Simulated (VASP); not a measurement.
# HgTe (Cm) in VASP: single point with PBEsol

Aim: the single point of HgTe with PBEsol.

Everything below comes from runs of VASP 6.6.1. Logs are shortened: lines on timing, memory, paths and dates and some standing lists are left out, and cuts for length are marked.

### Step 1. The cell of the first run

It takes space group Cm (No. 8, monoclinic). The conventional cell has a = 7.551 Å, b = 4.604 Å, c = 4.604 Å, α = 90.00°, β = 120.42°, γ = 90.00°. Within 3.7 Å of Hg (site symmetry m) lie 4 Te at 2.81 to 2.85 Å. Te (site symmetry m) has 4 Hg at 2.81 to 2.85 Å within 3.7 Å.

### Step 2. Single point, PBEsol (shear of c along a, cell held: +12.0 %, then relaxed in part)

INCAR

```
PREC = Accurate
ENCUT = 520
EDIFF = 1E-6
ISMEAR = 0
SIGMA = 0.1
LREAL = False
LASPH = True
NELM = 80
ALGO = Normal
ISIF = 2
LWAVE = False
LCHARG = False
GGA = PS
NBANDS = 26
```

KPOINTS

```
Automatic mesh
0
Gamma
  12 12 8
```

POSCAR

```
HgTe
1.0
    3.2556397148      3.2556397148      0.0000000000
   -3.2556397148      3.2556397148      0.0000000000
    0.5525003807      0.5525003807      6.5112794296
Hg Te
2 2
Direct
   -0.0184101557      0.0000000000      0.0011448770
    0.4815898443      0.5000000000      0.5011448770
    0.5184101557      0.0000000000      0.7488551230
    0.0184101557      0.5000000000      0.2488551230
```

Potentials or basis: VASP PAW PBE potentials, release 64 (Hg, Te).

Run with:

```
cat potpaw_PBE.64/Hg/POTCAR potpaw_PBE.64/Te/POTCAR > POTCAR
mpirun -np 1 vasp_std > vasp.out
```

OUTCAR:

```text
PREC = Accurate
   ENCUT = 520
   EDIFF = 1E-6
   ISMEAR = 0
   LREAL = False
   LASPH = True
   NELM = 80
   ISIF = 2
   GGA = PS

 ion  position               nearest neighbor table
   1  0.982  0.000  0.001-   3 2.81   4 2.83   4 2.83   3 2.85
   2  0.482  0.500  0.501-   4 2.81   3 2.83   3 2.83   4 2.85
   3  0.518  0.000  0.749-   1 2.81   2 2.83   2 2.83   1 2.85
   4  0.018  0.500  0.249-   2 2.81   1 2.83   1 2.83   2 2.85

  LATTYP: Found a simple monoclinic cell.
 ALAT       =     4.6041698389
 B/A-ratio  =     1.0000000000
 C/A-ratio  =     1.4243595052
 COS(beta)  =    -0.1191452206

  Lattice vectors:

 A1 = (   3.2556397148,   3.2556397148,   0.0000000000)
 A2 = (   3.2556397148,  -3.2556397148,   0.0000000000)
 A3 = (  -0.5525003807,  -0.5525003807,  -6.5112794296)

Analysis of symmetry for initial positions (statically):
=====================================================================
 Subroutine PRICEL returns following result:

  LATTYP: Found a base centered monoclinic cell.
 ALAT       =     7.5505419891
 B/A-ratio  =     0.6097800457
 C/A-ratio  =     0.6097800457
 COS(beta)  =    -0.5062969404

  Lattice vectors:

 A1 = (  -2.9793895245,   0.2762501904,   3.2556397148)
 A2 = (   0.2762501903,  -2.9793895244,   3.2556397148)
 A3 = (   3.2556397148,   3.2556397148,  -0.0000000000)

   2 primitive cells build up your supercell.

 Routine SETGRP: Setting up the symmetry group for a
 simple monoclinic supercell.

 Subroutine GETGRP returns: Found  2 space group operations
 (whereof  2 operations were pure point group operations)
 out of a pool of  4 trial point group operations.

The static configuration has the point symmetry C_1h.

Analysis of symmetry for dynamics (positions and initial velocities):
=====================================================================
 Subroutine PRICEL returns following result:

  LATTYP: Found a base centered monoclinic cell.
 ALAT       =     7.5505419891
 B/A-ratio  =     0.6097800457
 C/A-ratio  =     0.6097800457
 COS(beta)  =    -0.5062969404

  Lattice vectors:

 A1 = (  -2.9793895245,   0.2762501904,   3.2556397148)
[... 104 lines left out ...]
   ISTART =      0    job   : 0-new  1-cont  2-samecut
   ICHARG =      2    charge: 1-file 2-atom 10-const
   ISPIN  =      1    spin polarized calculation?
   LNONCOLLINEAR =      F non collinear calculations
   LSORBIT =      F    spin-orbit coupling
   LASPH  =      T    aspherical Exc in radial PAW
   ENCUT  =  520.0 eV  38.22 Ry    6.18 a.u.   8.56  8.56 12.19*2*pi/ulx,y,z
   NELM   =     80;   NELMIN=  2; NELMDL= -5     # of ELM steps
   EDIFF  = 0.1E-05   stopping-criterion for ELM
   LREAL  =      F    real-space projection
   EDIFFG = 0.1E-04   stopping-criterion for IOM
   NSW    =      0    number of steps for IOM
   IBRION =     -1    ionic relax: 0-MD 1-quasi-New 2-CG
   NFREE  =      0    steps in history (QN), initial steepest desc. (CG)
   ISIF   =      2    stress and relaxation
   ISYM   =      2    0-nonsym 1-usesym 2-fastsym
   POTIM  = 0.5000    time-step for ionic-motion
   TEBEG  =    0.0;   TEEND  =   0.0 temperature during run
   PSTRESS=    0.0 pullay stress
   NELECT =      36.0000    total number of electrons
   NUPDOWN=      -1.0000    fix difference up-down
   EMIN   =  10.00;   EMAX   =-10.00  energy-range for DOS
   EFERMI =   0.00;   METHOD = LEGACY
   ISMEAR =     0;   SIGMA  =   0.10  broadening in eV -4-tet -1-fermi 0-gaus
   EFERMI_NEDOS =   21; number of points for ismear=-14 and -15
   IALGO  =     38    algorithm
   IMIX   =      4    mixing-type and parameters
     AMIX     =   0.40;   BMIX     =  1.00
     AMIX_MAG =   1.60;   BMIX_MAG =  1.00
  volume/ion in A,a.u.               =      34.51       232.87
  Fermi-wavevector in a.u.,A,eV,Ry     =   1.045970  1.976597 14.885505  1.094054
  Thomas-Fermi vector in A             =   2.180789
   LORBIT       =      0    0 simple, 1 ext, 2 COOP (PROOUT), +10 PAW based schemes
   GGA     = PS    functional components
   LHFCALC =     F    Hartree Fock is set to
   AEXX    =    0.0000 exact exchange contribution
   IVDW    =     0    specifies the selected vdW correction
   LEPSILON=     F    determine dielectric tensor
   LRPA    =     F    only Hartree local field effects (RPA)
 non-spin polarized calculation
 Gauss-broadening in eV      SIGMA  =   0.10
  energy-cutoff  :      520.00
  volume of cell :      138.03
 maximum number of plane-waves:      3746
 NGX is ok and might be reduce to    36
   NGX = 17   NGY = 17   NGZ = 25

 number of electron      35.9999996 magnetization

 Free energy of the ion-electron system (eV)
  ---------------------------------------------------
  ext. energy  EPLUGINS =         0.00000000
  ---------------------------------------------------
  free energy    TOTEN  =        -8.62661365 eV

  energy without entropy =       -8.62571237  energy(sigma->0) =       -8.62616301

 E-fermi :   2.8226     XC(G=0):  -8.8535

 val. band max:        2.8205305876   @ k =   0.4167   0.0000   0.5000
 cond. band min:       2.8622376486   @ k =  -0.3333   0.0000   0.3750
 fundamental gap:      0.0417070610
 Fermi energy:         2.8225540208

 k-point     1 :       0.0000    0.0000    0.0000
  band No.  band energies     occupation
      1      -9.1196      2.00000
      2      -8.3499      2.00000
      3      -4.5097      2.00000
      4      -4.4639      2.00000
      5      -4.4132      2.00000
      6      -4.3075      2.00000
[... 685 lines left out ...]
     25       8.5712      0.00000
     26       9.4636      0.00000

 [... further k-points ...]

------------------------ aborting loop because EDIFF is reached ----------------------------------------

  FORCE on cell =-STRESS in cart. coord.  units (eV):
  Direction    XX          YY          ZZ          XY          YZ          ZX
  --------------------------------------------------------------------------------------
  -------------------------------------------------------------------------------------
  Total       -0.2201665     -0.2201665      0.0605245     -0.2190490     -1.4753592     -1.4753591
  in kB       -2.5556001     -2.5556001      0.7025422     -2.5426284    -17.1253452    -17.1253447
  external PRESSURE =      -1.4695527 kB  Pullay stress =       0.0000000 kB

 VOLUME and BASIS-vectors are now :
 -----------------------------------------------------------------------------
  energy-cutoff  :      520.00
  volume of cell :      138.03
      direct lattice vectors                 reciprocal lattice vectors
     3.255639715  3.255639715  0.000000000     0.153579648  0.153579648 -0.026063330
    -3.255639715  3.255639715  0.000000000    -0.153579648  0.153579648  0.000000000
     0.552500381  0.552500381  6.511279430     0.000000000  0.000000000  0.153579648

 POSITION                                       TOTAL-FORCE (eV/Angst)
 -----------------------------------------------------------------------------------
      3.19634      3.19634      0.00745        -0.001655     -0.001655     -0.002507
      0.21695      3.47259      3.26309        -0.001655     -0.001655     -0.002507
      2.10150      2.10150      4.87600         0.001655      0.001655      0.002507
     -1.43039      1.82525      1.62037         0.001655      0.001655      0.002507
 -----------------------------------------------------------------------------------
    total drift:                                0.000618      0.000618      0.000160

  FREE ENERGIE OF THE ION-ELECTRON SYSTEM (eV)
  ---------------------------------------------------
  free  energy   TOTEN  =        -8.6266136500 eV

  energy  without entropy=       -8.6257123707  energy(sigma->0) =       -8.62616301
```

OSZICAR:

```text
N       E                     dE             d eps       ncg     rms          rms(c)
DAV:   1     0.230064256089E+03    0.23006E+03   -0.15715E+04 18200   0.120E+03
DAV:   2     0.278110564711E+01   -0.22728E+03   -0.21812E+03 19396   0.279E+02
DAV:   3    -0.894457338684E+01   -0.11726E+02   -0.11636E+02 21798   0.630E+01
DAV:   4    -0.909945153798E+01   -0.15488E+00   -0.15475E+00 22842   0.636E+00
DAV:   5    -0.910097543628E+01   -0.15239E-02   -0.15239E-02 21326   0.668E-01    0.102E+01
DAV:   6    -0.864573896896E+01    0.45524E+00   -0.10482E+00 19768   0.110E+01    0.802E+00
DAV:   7    -0.863222988228E+01    0.13509E-01   -0.33808E-01 19480   0.307E+00    0.283E+00
DAV:   8    -0.862690784445E+01    0.53220E-02   -0.41049E-02 18866   0.192E+00    0.773E-01
DAV:   9    -0.862669551375E+01    0.21233E-03   -0.41966E-03 20340   0.643E-01    0.216E-01
DAV:  10    -0.862660826732E+01    0.87246E-04   -0.40908E-04 18940   0.199E-01    0.492E-02
DAV:  11    -0.862662208472E+01   -0.13817E-04   -0.20404E-04 19574   0.108E-01    0.524E-02
DAV:  12    -0.862661604254E+01    0.60422E-05   -0.19056E-05 19230   0.396E-02    0.384E-02
DAV:  13    -0.862661367427E+01    0.23683E-05   -0.21872E-05 19336   0.347E-02    0.283E-02
DAV:  14    -0.862661364997E+01    0.24299E-07   -0.30525E-06 15902   0.136E-02
   1 F= -.86266136E+01 E0= -.86261630E+01  d E =-.901279E-03
```

stdout:

```text
POSCAR found type information on POSCAR HgTe
 POSCAR found :  2 types and       4 ions
 scaLAPACK will be used
 -----------------------------------------------------------------------------
|                                                                             |
|                                                                             |
|     You enforced a specific xc type in the INCAR file but a different       |
|     I HOPE YOU KNOW WHAT YOU ARE DOING!                                     |
|                                                                             |
 -----------------------------------------------------------------------------

 LDA part: xc-table for (Slater+PW92), standard interpolation
 POSCAR, INCAR and KPOINTS ok, starting setup
 FFT: planning ... GRIDC
 FFT: planning ... GRID_SOFT
 FFT: planning ... GRID
 WAVECAR not read
 entering main loop
```

It took 5.8 min on 1 thread of Intel Xeon 6975P-C (Granite Rapids), shared host; peak memory 1.1 GiB.

Results:

```
Free energy            : -8.6266 eV
Pressure               : -0.1 GPa
Largest force          : 0.003 eV/Å
Band gap on the k mesh : zero (band 18 reaches 2.81 eV, above the bottom of band 19 at 2.67 eV)
```

Forces in eV/Å, atoms in the order of the input:
```
Hg  -0.002 -0.002 -0.003
Hg  -0.002 -0.002 -0.003
Te   0.002  0.002  0.003
Te   0.002  0.002  0.003
```

Caveat: the cell differs from its parent crystal (shear of c along a, cell held: +12.0 %, then relaxed in part); the PAW data sets were made with another functional, which shifts forces and pressure a little; spin-orbit coupling is left out, which moves the levels of the heavy elements.
